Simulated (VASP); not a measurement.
# MoWS4 in VASP: reference runs

How does MoWS4 come out in PBE? The cell is run as given.

All numbers are computed with VASP 6.6.1; they aren't measurements. Logs are shortened: lines on timing, memory, paths and dates and some standing lists are left out, and cuts for length are marked.

## 1. The undisturbed slab

The cell holds a slab with vacuum, 12 atoms: a = 3.185 Å, b = 3.185 Å, c = 54.860 Å, α = 90.00°, β = 90.00°, γ = 120.00°.

## 2. Single point, PBE (the (0 0 1) slab of MoWS4, cut from the database cell, not relaxed)

INCAR

```
PREC = Accurate
ENCUT = 520
EDIFF = 1E-7
ISMEAR = -1
SIGMA = 0.05
LREAL = False
LASPH = True
NELM = 80
ALGO = Normal
ISIF = 2
LWAVE = False
LCHARG = True
LDIPOL = True
IDIPOL = 3
DIPOL = 0.5 0.5 0.500
GGA = PE
LELF = True
LVHAR = True
LVACPOTAV = True
NBANDS = 64
```

KPOINTS

```
Automatic mesh
0
Gamma
  10 10 1
```

POSCAR

```
MoWS4
1.0
    3.1848889170      0.0000000000      0.0000000000
   -1.5924444585      2.7581947103      0.0000000000
    0.0000000000      0.0000000000     54.8604561540
S W Mo
8 2 2
Direct
    0.3333333300      0.6666666600      0.1367104929
    0.3333333300      0.6666666600      0.1935441021
    0.6666666700      0.3333333400      0.4127815611
    0.6666666700      0.3333333400      0.4693066620
    0.3333333300      0.6666666600      0.5306933380
    0.3333333300      0.6666666600      0.5875269472
    0.6666666700      0.3333333400      0.8067644062
    0.6666666700      0.3333333400      0.8632895071
    0.6666666700      0.3333333400      0.1651335500
    0.6666666700      0.3333333400      0.5591163951
    0.3333333300      0.6666666600      0.4410388224
    0.3333333300      0.6666666600      0.8350216674
```

Potentials or basis: VASP PAW PBE potentials, release 64 (S, W_sv, Mo_sv).

Started as:

```bash
$ cat potpaw_PBE.64/S/POTCAR potpaw_PBE.64/W_sv/POTCAR potpaw_PBE.64/Mo_sv/POTCAR > POTCAR
$ mpirun -np 1 vasp_std > vasp.out
```

OUTCAR:

```text
PREC = Accurate
   ENCUT = 520
   EDIFF = 1E-7
   ISMEAR = -1
   LREAL = False
   LASPH = True
   NELM = 80
   ISIF = 2
   GGA = PE

 ion  position               nearest neighbor table
   1  0.333  0.667  0.137-   9 2.41   9 2.41   9 2.41
   2  0.333  0.667  0.194-   9 2.41   9 2.41   9 2.41
   3  0.667  0.333  0.413-  11 2.41  11 2.41  11 2.41
   4  0.667  0.333  0.469-  11 2.41  11 2.41  11 2.41
   5  0.333  0.667  0.531-  10 2.41  10 2.41  10 2.41
   6  0.333  0.667  0.588-  10 2.41  10 2.41  10 2.41
   7  0.667  0.333  0.807-  12 2.41  12 2.41  12 2.41
   8  0.667  0.333  0.863-  12 2.41  12 2.41  12 2.41
   9  0.667  0.333  0.165-   2 2.41   2 2.41   2 2.41   1 2.41   1 2.41   1 2.41
  10  0.667  0.333  0.559-   6 2.41   6 2.41   6 2.41   5 2.41   5 2.41   5 2.41
  11  0.333  0.667  0.441-   3 2.41   3 2.41   3 2.41   4 2.41   4 2.41   4 2.41
  12  0.333  0.667  0.835-   7 2.41   7 2.41   7 2.41   8 2.41   8 2.41   8 2.41

  LATTYP: Found a hexagonal cell.
 ALAT       =     3.1848889170
 C/A-ratio  =    17.2252337785

  Lattice vectors:

 A1 = (   3.1848889170,   0.0000000000,   0.0000000000)
 A2 = (  -1.5924444585,   2.7581947103,   0.0000000000)
 A3 = (   0.0000000000,   0.0000000000,  54.8604561540)

Analysis of symmetry for initial positions (statically):
=====================================================================
 Subroutine PRICEL returns:
 Original cell was already a primitive cell.

 Routine SETGRP: Setting up the symmetry group for a
 hexagonal supercell.

 Subroutine GETGRP returns: Found  6 space group operations
 (whereof  6 operations were pure point group operations)
 out of a pool of 24 trial point group operations.

The static configuration has the point symmetry C_3v.

Analysis of symmetry for dynamics (positions and initial velocities):
=====================================================================
 Subroutine PRICEL returns:
 Original cell was already a primitive cell.

 Routine SETGRP: Setting up the symmetry group for a
 hexagonal supercell.

 Subroutine GETGRP returns: Found  6 space group operations
 (whereof  6 operations were pure point group operations)
 out of a pool of 24 trial point group operations.

The dynamic configuration has the point symmetry C_3v.

 Subroutine INISYM returns: Found  6 space group operations
 (whereof  6 operations are pure point group operations),
 and found     1 'primitive' translations

----------------------------------------------------------------------------------------

                                     Primitive cell

  volume of cell :     481.9241

  direct lattice vectors                    reciprocal lattice vectors
     3.184888917  0.000000000  0.000000000     0.313982693  0.181277992  0.000000000
    -1.592444458  2.758194710  0.000000000     0.000000000  0.362555985  0.000000000
     0.000000000  0.000000000 54.860456154     0.000000000  0.000000000  0.018228066

  length of vectors
     3.184888917  3.184888917 54.860456154     0.362555985  0.362555985  0.018228066

  position of ions in fractional coordinates (direct lattice)
     0.333333330  0.666666660  0.136710493
     0.333333330  0.666666660  0.193544102
     0.666666670  0.333333340  0.412781561
     0.666666670  0.333333340  0.469306662
     0.333333330  0.666666660  0.530693338
     0.333333330  0.666666660  0.587526947
     0.666666670  0.333333340  0.806764406
     0.666666670  0.333333340  0.863289507
     0.666666670  0.333333340  0.165133550
     0.666666670  0.333333340  0.559116395
     0.333333330  0.666666660  0.441038822
     0.333333330  0.666666660  0.835021667

  ion indices of the primitive-cell ions
   primitive index   ion index
                 1           1
                 2           2
                 3           3
                 4           4
                 5           5
                 6           6
                 7           7
                 8           8
                 9           9
                10          10
                11          11
                12          12

----------------------------------------------------------------------------------------

 KPOINTS: Automatic mesh

Automatic generation of k-mesh.
 Grid dimensions read from file:
 generate k-points for:   10   10    1

 Generating k-lattice:

  Cartesian coordinates                     Fractional coordinates (reciprocal lattice)
     0.031398269  0.018127799  0.000000000     0.100000000  0.000000000  0.000000000
     0.000000000  0.036255598  0.000000000     0.000000000  0.100000000  0.000000000
     0.000000000  0.000000000  0.018228066     0.000000000  0.000000000  1.000000000

  Length of vectors
     0.036255598  0.036255598  0.018228066

  Shift w.r.t. Gamma in fractional coordinates (k-lattice)
     0.000000000  0.000000000  0.000000000

 Subroutine IBZKPT returns following result:
 ===========================================

 Found     14 irreducible k-points:

 Following reciprocal coordinates:
            Coordinates               Weight
  0.000000  0.000000  0.000000      1.000000
  0.100000  0.000000  0.000000      6.000000
  0.200000  0.000000  0.000000      6.000000
  0.300000  0.000000  0.000000      6.000000
  0.400000  0.000000  0.000000      6.000000
  0.500000  0.000000  0.000000      3.000000
  0.100000  0.100000  0.000000      6.000000
  0.200000  0.100000  0.000000     12.000000
  0.300000  0.100000  0.000000     12.000000
  0.400000  0.100000  0.000000     12.000000
  0.200000  0.200000  0.000000      6.000000
  0.300000  0.200000  0.000000     12.000000
  0.400000  0.200000  0.000000      6.000000
  0.300000  0.300000  0.000000      6.000000
   k-points           NKPTS =     14   k-points in BZ     NKDIM =     14   number of bands    NBANDS=     64
   number of dos      NEDOS =    301   number of ions     NIONS =     12
   total plane-waves  NPLWV = 241920
   dimension x,y,z NGX =    24 NGY =   24 NGZ =  420
   dimension x,y,z NGXF=    48 NGYF=   48 NGZF=  840
   ions per type =               8   2   2
   NGX,Y,Z   is equivalent  to a cutoff of  12.53, 12.53, 12.73 a.u.
   NGXF,Y,Z  is equivalent  to a cutoff of  25.06, 25.06, 25.45 a.u.
 SYSTEM =  unknown system
   PREC   = accura    normal or accurate (medium, high low for compatibility)
   ISTART =      0    job   : 0-new  1-cont  2-samecut
   ICHARG =      2    charge: 1-file 2-atom 10-const
   ISPIN  =      1    spin polarized calculation?
   LNONCOLLINEAR =      F non collinear calculations
   LSORBIT =      F    spin-orbit coupling
   LASPH  =      T    aspherical Exc in radial PAW
   ENCUT  =  520.0 eV  38.22 Ry    6.18 a.u.   5.92  5.92102.00*2*pi/ulx,y,z
   NELM   =     80;   NELMIN=  2; NELMDL= -5     # of ELM steps
   EDIFF  = 0.1E-06   stopping-criterion for ELM
   LREAL  =      F    real-space projection
   EDIFFG = 0.1E-05   stopping-criterion for IOM
   NSW    =      0    number of steps for IOM
   IBRION =     -1    ionic relax: 0-MD 1-quasi-New 2-CG
   NFREE  =      0    steps in history (QN), initial steepest desc. (CG)
   ISIF   =      2    stress and relaxation
   ISYM   =      2    0-nonsym 1-usesym 2-fastsym
   POTIM  = 0.5000    time-step for ionic-motion
   TEBEG  =    0.0;   TEEND  =   0.0 temperature during run
   PSTRESS=    0.0 pullay stress
   NELECT =     104.0000    total number of electrons
   NUPDOWN=      -1.0000    fix difference up-down
   EMIN   =  10.00;   EMAX   =-10.00  energy-range for DOS
   EFERMI =   0.00;   METHOD = LEGACY
   ISMEAR =    -1;   SIGMA  =   0.05  broadening in eV -4-tet -1-fermi 0-gaus
   EFERMI_NEDOS =   21; number of points for ismear=-14 and -15
   IALGO  =     38    algorithm
   IMIX   =      4    mixing-type and parameters
     AMIX     =   0.40;   BMIX     =  1.00
     AMIX_MAG =   1.60;   BMIX_MAG =  1.00
  volume/ion in A,a.u.               =      40.16       271.02
  Fermi-wavevector in a.u.,A,eV,Ry     =   0.981958  1.855632 13.119312  0.964242
  Thomas-Fermi vector in A             =   2.113005
   LORBIT       =      0    0 simple, 1 ext, 2 COOP (PROOUT), +10 PAW based schemes
   GGA     = PE    functional components
   LHFCALC =     F    Hartree Fock is set to
   AEXX    =    0.0000 exact exchange contribution
   IVDW    =     0    specifies the selected vdW correction
   LEPSILON=     F    determine dielectric tensor
   LRPA    =     F    only Hartree local field effects (RPA)
 non-spin polarized calculation
  energy-cutoff  :      520.00
  volume of cell :      481.92
 maximum number of plane-waves:     13060
 NGX is ok and might be reduce to    24
   NGX = 11   NGY = 11   NGZ =205

 dipolmoment           0.000000      0.000000      0.000206 electrons x Angstroem

 number of electron     103.9999999 magnetization

 dipolmoment           0.000000      0.000000     -0.001079 electrons x Angstroem

 Free energy of the ion-electron system (eV)
  ---------------------------------------------------
  ext. energy  EPLUGINS =         0.00000000
  ---------------------------------------------------
  free energy    TOTEN  =       -91.03298863 eV

  energy without entropy =      -91.03298840  energy(sigma->0) =      -91.03298851

 E-fermi :   0.7410     XC(G=0):  -5.4124

 val. band max:        0.1461027238   @ k =   0.0000   0.0000   0.0000
 cond. band min:       1.4440672776   @ k =   0.3000   0.3000   0.0000
 fundamental gap:      1.2979645539
 Fermi energy:         0.7409961374

 k-point     1 :       0.0000    0.0000    0.0000
  band No.  band energies     occupation
      1     -74.1238      2.00000
      2     -74.1014      2.00000
      3     -61.1949      2.00000
      4     -61.1735      2.00000
      5     -38.3597      2.00000
      6     -38.3371      2.00000
[... 927 lines left out ...]
     63       3.7854      0.00000
     64       3.8202      0.00000

------------------------ aborting loop because EDIFF is reached ----------------------------------------

 vacuum level on the upper side and lower side of the slab       (xc-potential included)        -0.089        -0.112

  FORCE on cell =-STRESS in cart. coord.  units (eV):
  Direction    XX          YY          ZZ          XY          YZ          ZX
  --------------------------------------------------------------------------------------
  -------------------------------------------------------------------------------------
  Total        1.1739059      1.1739059      3.1145983      0.0000000      0.0000000      0.0000000
  in kB        3.9027008      3.9027008     10.3546159      0.0000000      0.0000000      0.0000000
  external PRESSURE =       6.0533392 kB  Pullay stress =       0.0000000 kB

 VOLUME and BASIS-vectors are now :
 -----------------------------------------------------------------------------
  energy-cutoff  :      520.00
  volume of cell :      481.92
      direct lattice vectors                 reciprocal lattice vectors
     3.184888917  0.000000000  0.000000000     0.313982693  0.181277992  0.000000000
    -1.592444458  2.758194710  0.000000000     0.000000000  0.362555985  0.000000000
     0.000000000  0.000000000 54.860456154     0.000000000  0.000000000  0.018228066

 POSITION                                       TOTAL-FORCE (eV/Angst)
 -----------------------------------------------------------------------------------
      0.00000      1.83880      7.50000        -0.000000     -0.000000     -0.257279
      0.00000      1.83880     10.61792        -0.000000     -0.000000      0.268553
      1.59244      0.91940     22.64538         0.000000     -0.000000     -0.219982
      1.59244      0.91940     25.74638         0.000000     -0.000000      0.169301
      0.00000      1.83880     29.11408        -0.000000     -0.000000     -0.215522
      0.00000      1.83880     32.23200         0.000000     -0.000000      0.268520
      1.59244      0.91940     44.25946        -0.000000     -0.000000     -0.220480
      1.59244      0.91940     47.36046        -0.000000     -0.000000      0.211479
      1.59244      0.91940      9.05930         0.000000      0.000000     -0.011065
      1.59244      0.91940     30.67338         0.000000     -0.000000      0.005263
      0.00000      1.83880     24.19559         0.000000     -0.000000     -0.007585
      0.00000      1.83880     45.80967        -0.000000      0.000000      0.008797
 -----------------------------------------------------------------------------------
    total drift:                               -0.000000      0.000027      0.000657

  FREE ENERGIE OF THE ION-ELECTRON SYSTEM (eV)
  ---------------------------------------------------
  free  energy   TOTEN  =       -91.0329886312 eV

  energy  without entropy=      -91.0329883951  energy(sigma->0) =      -91.03298851

 vacuum level on the upper side and lower side of the slab         5.596         5.618
```

Wall time 9.7 min (1 thread of Intel Xeon 6975P-C (Granite Rapids), shared host); peak memory 0.76 GiB.

What came out:

```
Free energy                            : -91.0330 eV
Largest force                          : 0.269 eV/Å
Band gap on the k mesh                 : 1.30 eV, indirect (least direct gap 1.69 eV)
Ionisation potential of the upper face : 5.45 eV
```

Forces on the atoms (eV/Å):
```
S    0.000  0.000 -0.257
S    0.000  0.000  0.269
S    0.000  0.000 -0.220
S    0.000  0.000  0.169
S    0.000  0.000 -0.216
S    0.000  0.000  0.269
S    0.000  0.000 -0.220
S    0.000  0.000  0.211
W    0.000  0.000 -0.011
W    0.000  0.000  0.005
Mo   0.000  0.000 -0.008
Mo   0.000  0.000  0.009
```

Caveat: spin-orbit coupling is left out, which moves the levels of the heavy elements.
